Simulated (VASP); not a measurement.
# A VASP study of CdSe (Cadmoselite) (optB86b-vdW): structure first, properties next, part 3 of 7

What structure and properties does optB86b-vdW give CdSe (Cadmoselite), and how near are they to the measured ones? The start is a cell from a database of measured crystal structures.

VASP 6.6.1, plane waves and PAW; the level of theory is named at each step.

So far, gap on the k-mesh (eV): step 2 (full relaxation (optB86b-vdW)) 0.487. The relaxed cell has a = 4.336, c = 7.096 Å (conventional setting).

**5. Band structure (optB86b-vdW)**

Level of this step: optB86b-vdW; plane waves and PAW (Cd, Se) (VASP).

Levels along the symmetry lines show where the bands peak and cross; KPOINTS_OPT computes them in the converged potential.

Input file INCAR:

```
SYSTEM = CdSe
PREC = Accurate
ENCUT = 400
EDIFF = 1E-06
NELM = 100
ISMEAR = 0
SIGMA = 0.05
LREAL = .FALSE.
ALGO = Normal
GGA = MK
AGGAC = 0
LUSE_VDW = .TRUE.
PARAM1 = 0.1234
PARAM2 = 1
LASPH = .TRUE.
NBANDS = 32
LORBIT = 11
LWAVE = .FALSE.
LCHARG = .FALSE.
KPAR = 4
```

Input file POSCAR:

```
CdSe
1.0
    4.3360081494      0.0000000000      0.0000000000
   -2.1680040747      3.7550932084      0.0000000000
    0.0000000000      0.0000000000      7.0960939201
Cd Se
2 2
Direct
    0.3333333333      0.6666666667      0.0009583298
    0.6666666667      0.3333333333      0.5009583298
    0.3333333333      0.6666666667      0.3758316702
    0.6666666667      0.3333333333      0.8758316702
```

Input file KPOINTS:

```
Automatic mesh
0
Gamma
6 6 3
0 0 0
```

Input file KPOINTS_OPT:

```
Line mode
16
Line-mode
Reciprocal
  0.00000000   0.00000000   0.00000000 GAMMA
  0.50000000   0.00000000   0.00000000 M

  0.50000000   0.00000000   0.00000000 M
  0.33333333   0.33333333   0.00000000 K

  0.33333333   0.33333333   0.00000000 K
  0.00000000   0.00000000   0.00000000 GAMMA

  0.00000000   0.00000000   0.00000000 GAMMA
  0.00000000   0.00000000   0.50000000 A

  0.00000000   0.00000000   0.50000000 A
  0.50000000   0.00000000   0.50000000 L

  0.50000000   0.00000000   0.50000000 L
  0.33333333   0.33333333   0.50000000 H

  0.33333333   0.33333333   0.50000000 H
  0.00000000   0.00000000   0.50000000 A

  0.50000000   0.00000000   0.50000000 L
  0.50000000   0.00000000   0.00000000 M

  0.33333333   0.33333333   0.00000000 K
  0.33333333   0.33333333   0.50000000 H
```

Potentials, in the order of the species: Cd and Se (PBE family, release 64).

On the command line:

```sh
mpirun -np 4 vasp_std
```

Log:

```text
[... set-up lines as in an earlier step ...]
 entering main loop
       N       E                     dE             d eps       ncg     rms          rms(c)
DAV:   1     0.217307421373E+03    0.21731E+03   -0.14408E+04   896   0.819E+02
DAV:   2     0.778827561976E+01   -0.20952E+03   -0.20154E+03  1024   0.243E+02
DAV:   3    -0.205998431172E+01   -0.98483E+01   -0.97977E+01  1072   0.532E+01
DAV:   4    -0.211708895247E+01   -0.57105E-01   -0.57098E-01  1000   0.404E+00
DAV:   5    -0.211745273440E+01   -0.36378E-03   -0.36378E-03  1088   0.289E-01    0.808E+00
DAV:   6    -0.138350247850E+01    0.73395E+00   -0.97189E-01  1096   0.893E+00    0.654E+00
DAV:   7    -0.135157718399E+01    0.31925E-01   -0.40841E-01  1048   0.284E+00    0.262E+00
DAV:   8    -0.135130544496E+01    0.27174E-03   -0.34877E-02  1000   0.158E+00    0.364E-01
DAV:   9    -0.135133241795E+01   -0.26973E-04   -0.43035E-03  1040   0.633E-01    0.798E-02
DAV:  10    -0.135140676682E+01   -0.74349E-04   -0.48460E-04  1040   0.208E-01    0.563E-02
DAV:  11    -0.135147087687E+01   -0.64110E-04   -0.13802E-04  1016   0.602E-02    0.215E-02
DAV:  12    -0.135146915848E+01    0.17184E-05   -0.55039E-06  1064   0.186E-02    0.705E-03
DAV:  13    -0.135146939764E+01   -0.23915E-06   -0.28319E-06   912   0.764E-03
   1 F= -.13514694E+01 E0= -.13514694E+01  d E =-.687871E-11
 Start KPOINTS_OPT (optional k-point list driver)
k-point batch [1-14\144]
       N       E                     dE             ncg
DAV:   1     0.339631473400E+03   -0.46052E+04      896
DAV:   2    -0.262012512136E+04   -0.29598E+04     1032
DAV:   3    -0.276176775059E+04   -0.14164E+03     1072
DAV:   4    -0.276262288040E+04   -0.85513E+00     1000
DAV:   5    -0.276262828754E+04   -0.54071E-02     1088
DAV:   6    -0.276262835869E+04   -0.71152E-04      968
DAV:   7    -0.276262836001E+04   -0.13205E-05      936
DAV:   8    -0.276262836007E+04   -0.53951E-07      704
[...]
k-point batch [141-144\144]
       N       E                     dE             ncg
DAV:   1     0.987806438152E+04   -0.39456E+04      256
DAV:   2     0.903951960978E+04   -0.83854E+03      296
DAV:   3     0.900098285761E+04   -0.38537E+02      304
DAV:   4     0.900077027986E+04   -0.21258E+00      288
DAV:   5     0.900076894680E+04   -0.13331E-02      320
DAV:   6     0.900076893002E+04   -0.16786E-04      304
DAV:   7     0.900076892974E+04   -0.28059E-06      288
```

The job ended after 3.4 min (4 MPI ranks of AMD EPYC 7R13 (Zen 3), shared host; peak memory 1.6 GiB; 13 min of CPU time).

Parts of OUTCAR (step 5):

```text
   k-points           NKPTS =     14   k-points in BZ     NKDIM =     14   number of bands    NBANDS=     32

   NELECT =      36.0000    total number of electrons

 E-fermi :   0.9301

 k-point     1 :       0.0000    0.0000    0.0000
  band No.  band energies     occupation
    ...
     14      -0.0759      2.00000
     15      -0.0759      2.00000
     16       0.5905      2.00000
     17       0.6514      2.00000
     18       0.6514      2.00000
     19       1.1389      0.00000
     20       2.7620      0.00000
     21       6.4556      0.00000
     22       6.4556      0.00000
     23       6.7107      0.00000
    ...

Total vdW correction in eV:      7.5932338

  Total       -0.0044901     -0.0044901     -0.0045112      0.0000000     -0.0000000      0.0000000
  in kB       -0.0622640     -0.0622640     -0.0625566      0.0000000     -0.0000000      0.0000000
  external PRESSURE =      -0.0623615 kB  Pullay stress =       0.0000000 kB

 POSITION                                       TOTAL-FORCE (eV/Angst)
 -----------------------------------------------------------------------------------
     -0.00000      2.50340      0.00680        -0.000000      0.000000     -0.000890
      2.16800      1.25170      3.55485         0.000000      0.000000     -0.000890
     -0.00000      2.50340      2.66694        -0.000000      0.000000      0.000890
      2.16800      1.25170      6.21498         0.000000     -0.000000      0.000890
 -----------------------------------------------------------------------------------
    total drift:                               -0.000000      0.000000     -0.001104

  FREE ENERGIE OF THE ION-ELECTRON SYSTEM (eV)
  ---------------------------------------------------
  free  energy   TOTEN  =        -1.3514693976 eV

  energy  without entropy=       -1.3514693976  energy(sigma->0) =       -1.35146940

Total vdW correction in eV:      7.5932530

[... 8 parts as in an earlier step ...]

[... 8 further parts left out ...]
```

Spin-orbit coupling is off here; it would split degenerate levels, and it lifts a valence top of Se p states by about 0.1 eV.

Numbers from this step:

| Property | Result |
| --- | --- |
| bands | 32 |
| Fermi energy | 0.9301 eV |
| pressure | -0.006236 GPa |
| least gap on mesh and path | 0.4874 eV |
| least direct gap on mesh and path | 0.4875 eV |

Electronic bands along the path, in eV, zero at the valence-band top; v1 is the highest filled band, c1 the lowest empty one:

```csv
point,v4,v3,v2,v1,c1,c2,c3,c4
Γ,-0.73,-0.06,0.00,0.00,0.49,2.11,5.80,5.80
0.53 of the way,-2.23,-1.36,-0.57,-0.41,2.53,3.40,5.04,5.76
M,-2.57,-1.78,-1.29,-0.72,3.07,3.26,4.68,5.94
0.53 of the way,-2.62,-2.11,-1.44,-1.26,3.83,4.23,4.43,5.96
K,-2.94,-1.82,-1.82,-1.62,4.16,4.60,4.60,6.88
0.47 of the way,-2.45,-1.74,-0.76,-0.69,3.01,4.09,5.05,5.19
Γ,-0.73,-0.06,0.00,0.00,0.49,2.11,5.80,5.80
0.47 of the way,-0.64,-0.64,-0.10,-0.10,1.49,2.19,5.68,5.88
A,-0.38,-0.38,-0.38,-0.38,2.24,2.24,5.74,5.74
0.47 of the way,-1.30,-1.30,-0.82,-0.82,3.23,3.23,4.91,4.91
L,-1.33,-1.33,-1.29,-1.29,2.82,2.82,4.79,4.79
0.53 of the way,-1.97,-1.97,-1.14,-1.14,3.36,3.36,5.26,5.26
H,-2.35,-2.35,-1.09,-1.09,3.62,3.62,5.69,5.69
0.47 of the way,-1.39,-1.39,-1.23,-1.23,3.57,3.57,4.97,4.97
A,-0.38,-0.38,-0.38,-0.38,2.24,2.24,5.74,5.74
jump to L,-1.33,-1.33,-1.29,-1.29,2.82,2.82,4.79,4.79
0.47 of the way,-2.06,-1.62,-1.10,-0.92,2.65,3.26,5.03,5.08
M,-2.57,-1.78,-1.29,-0.72,3.07,3.26,4.68,5.94
jump to K,-2.94,-1.82,-1.82,-1.62,4.16,4.60,4.60,6.88
0.47 of the way,-2.80,-1.83,-1.49,-1.49,4.18,4.18,4.56,6.36
H,-2.35,-2.35,-1.09,-1.09,3.62,3.62,5.69,5.69
```

Of the projections kept (Cd, Se), the largest for each band there; the rest of the weight can lie on other orbitals:

```csv
point,v4,v3,v2,v1,c1,c2,c3,c4
Γ,Se 0.81,Se 0.82,Se 0.83,Se 0.83,Cd 0.59,Cd 0.67,Cd 0.77,Cd 0.77
M,Se 0.75,Se 0.81,Se 0.77,Se 0.81,Cd 0.53,Cd 0.68,Se 0.57,Se 0.63
K,Se 0.78,Se 0.77,Se 0.77,Se 0.77,Cd 0.64,Se 0.57,Se 0.57,Se 0.79
Γ,Se 0.81,Se 0.82,Se 0.83,Se 0.83,Cd 0.59,Cd 0.67,Cd 0.77,Cd 0.77
A,Se 0.81,Se 0.81,Se 0.81,Se 0.81,Cd 0.52,Cd 0.52,Se 0.58,Se 0.58
L,Se 0.79,Se 0.79,Se 0.80,Se 0.80,Cd 0.64,Cd 0.64,Cd 0.61,Cd 0.61
```

The path finds the gap of the mesh within 0.02 eV, so the mesh comes close to both band edges.

**6. Density of states (optB86b-vdW)**

Here the states are counted by energy and projected on the atoms. The mesh is finer than in the run before.

INCAR, as its differences from that of step 5:

```diff
@@ -5,3 +5,3 @@
 NELM = 100
-ISMEAR = 0
+ISMEAR = -5
 SIGMA = 0.05
@@ -20 +20,2 @@
 KPAR = 4
+NEDOS = 2001
```

POSCAR is that of step 5.

Input file KPOINTS:

```
Automatic mesh
0
Gamma
9 9 5
0 0 0
```

On the command line:

```sh
mpirun -np 4 vasp_std
```

Log:

```text
[... set-up lines as in an earlier step ...]
 entering main loop
       N       E                     dE             d eps       ncg     rms          rms(c)
DAV:   1     0.217886332135E+03    0.21789E+03   -0.14479E+04  2304   0.822E+02
DAV:   2     0.802150213032E+01   -0.20986E+03   -0.20130E+03  2632   0.241E+02
DAV:   3    -0.206166267933E+01   -0.10083E+02   -0.10033E+02  2824   0.538E+01
DAV:   4    -0.212087677564E+01   -0.59214E-01   -0.59207E-01  2464   0.409E+00
DAV:   5    -0.212124020861E+01   -0.36343E-03   -0.36343E-03  2840   0.290E-01    0.808E+00
DAV:   6    -0.139045413989E+01    0.73079E+00   -0.96489E-01  2872   0.893E+00    0.654E+00
DAV:   7    -0.135902817071E+01    0.31426E-01   -0.40329E-01  2760   0.283E+00    0.261E+00
DAV:   8    -0.135873944813E+01    0.28872E-03   -0.34359E-02  2600   0.157E+00    0.366E-01
DAV:   9    -0.135876792602E+01   -0.28478E-04   -0.42693E-03  2632   0.630E-01    0.782E-02
DAV:  10    -0.135883574292E+01   -0.67817E-04   -0.46387E-04  2744   0.204E-01    0.553E-02
DAV:  11    -0.135890251903E+01   -0.66776E-04   -0.13926E-04  2512   0.603E-02    0.216E-02
DAV:  12    -0.135890064087E+01    0.18782E-05   -0.54649E-06  2784   0.190E-02    0.704E-03
DAV:  13    -0.135890088643E+01   -0.24556E-06   -0.30247E-06  2488   0.747E-03
   1 F= -.13589009E+01 E0= -.13589009E+01  d E =0.000000E+00
```

Run time: 2 min. Hardware: 4 MPI ranks; peak memory 1.8 GiB; 7.9 min of CPU time.

Parts of OUTCAR (step 6):

```text
   k-points           NKPTS =     36   k-points in BZ     NKDIM =     36   number of bands    NBANDS=     32

   NELECT =      36.0000    total number of electrons

 E-fermi :   0.6494

 k-point     1 :       0.0000    0.0000    0.0000
  band No.  band energies     occupation
    ...
     14      -0.0787      2.00000
     15      -0.0787      2.00000
     16       0.5874      2.00000
     17       0.6484      2.00000
     18       0.6484      2.00000
     19       1.1377      0.00000
     20       2.7611      0.00000
     21       6.4550      0.00000
     22       6.4550      0.00000
     23       6.7099      0.00000
    ...

Total vdW correction in eV:      7.5918434

  Total       -0.0124668     -0.0124668     -0.0016384      0.0000000     -0.0000000      0.0000000
  in kB       -0.1728760     -0.1728760     -0.0227194      0.0000000     -0.0000000      0.0000000
  external PRESSURE =      -0.1228238 kB  Pullay stress =       0.0000000 kB

 POSITION                                       TOTAL-FORCE (eV/Angst)
 -----------------------------------------------------------------------------------
     -0.00000      2.50340      0.00680        -0.000000      0.000000     -0.001934
      2.16800      1.25170      3.55485        -0.000000     -0.000000     -0.001934
     -0.00000      2.50340      2.66694         0.000000     -0.000000      0.001934
      2.16800      1.25170      6.21498         0.000000      0.000000      0.001934
 -----------------------------------------------------------------------------------
    total drift:                               -0.000000      0.000000     -0.001100

  FREE ENERGIE OF THE ION-ELECTRON SYSTEM (eV)
  ---------------------------------------------------
  free  energy   TOTEN  =        -1.3589008864 eV

  energy  without entropy=       -1.3589008864  energy(sigma->0) =       -1.35890089

Total vdW correction in eV:      7.5918695

[... 7 parts as in an earlier step ...]

[... 9 further parts left out ...]
```

Numbers from this step:

* irreducible k-points: 36
* free energy (TOTEN): -1.359 eV
* Fermi energy: 0.6494 eV
* pressure: -0.01228 GPa
* gap on the k-mesh: 0.4893 eV
* least direct gap on the k-mesh: 0.4893 eV

The density of states has structure finer than the step of the table below, so its rows give means over 0.5 eV, whole bins alone (the curve runs from -12.0 to 6.33 eV). Peaks (eV: height): total -7.77: 58.7, -7.55: 59.9, -3.94: 8.05; Se p -7.77: 1.32, -3.94: 2.15, -1.05: 3.31, 5.03: 0.782; Cd s -3.94: 1.73, 3.44: 0.709, 5.10: 0.433; Cd p -1.05: 0.434, 3.44: 0.178, 5.10: 0.567, 6.26: 1.07; Cd d -7.77: 53.0, -7.55: 56.3.

States under -12.0 eV and over 6.3 eV are left out. The density of states by energy, zero at the valence-band top; means over each step; values in states/eV/cell:

```csv
energy (eV),total,Se p,Cd s,Cd p,Cd d
-8.5,0,0,0,0,0
-8.0,7.94,0.179,0.00381,0.00469,7.16
-7.5,28.6,0.230,0.0365,0.0102,26.4
-7.0,3.39,0.00900,0.00856,0.00670,3.02
-6.5,0,0,0,0,0
-6.0,0,0,0,0,0
-5.5,0,0,0,0,0
-5.0,0,0,0,0,0
-4.5,0.00237,6.3e-4,3.8e-4,6.2e-5,0
-4.0,3.78,1.00,0.787,0.0420,0.0914
-3.5,2.31,0.612,0.427,0.0351,0.106
-3.0,0.902,0.246,0.134,0.0204,0.0548
-2.5,1.98,0.668,0.101,0.117,0.0804
-2.0,3.14,1.18,0.0801,0.205,0.131
-1.5,4.01,1.67,0.0505,0.259,0.190
-1.0,5.33,2.43,0.0266,0.309,0.306
-0.5,2.21,1.09,0.00297,0.100,0.159
0.0,0.282,0.148,4.9e-5,0.00872,0.0241
0.5,8.3e-4,1.0e-4,1.8e-4,0,0
1.0,0.0164,0.00260,0.00350,1.3e-4,6.8e-5
1.5,0.0833,0.0167,0.0160,0.00155,0.00128
2.0,0.223,0.0467,0.0415,0.00591,0.00263
2.5,0.809,0.133,0.159,0.0331,0.00692
3.0,2.40,0.330,0.469,0.120,0.0255
3.5,2.88,0.406,0.588,0.143,0.0446
4.0,1.28,0.221,0.262,0.0532,0.0229
4.5,0.654,0.108,0.0835,0.0352,0.0188
5.0,4.35,0.536,0.289,0.403,0.132
5.5,2.60,0.328,0.143,0.281,0.0714
6.0,2.06,0.179,0.0413,0.328,0.0451
```

The gap on this mesh is 0.49 eV. In the top eV of the valence band the largest shares in the PAW spheres are Se p 48 % and Cd d 7 %. The rest lies in smaller channels or between the spheres.

(Part 3 of 7 ends here.)

[Lines on the potential files, build, host, timing and source positions are cut from VASP's logs without a mark.]

[Logs are printed without paths, hosts, clocks, repeated set-up lines and the standing remarks that a program may print on its own settings, such as how far it seeks lower states.]

[Hosts, paths, dates, database ids (printed as entryN), source tags and the programs' standing remarks are cut or masked in the printed files.]

[A measured line is paired with the nearest computed mode of its activity, which favours agreement.]

[In band tables of VASP the shares of atoms and orbitals are scaled to a sum of 1 inside the atoms' spheres.]
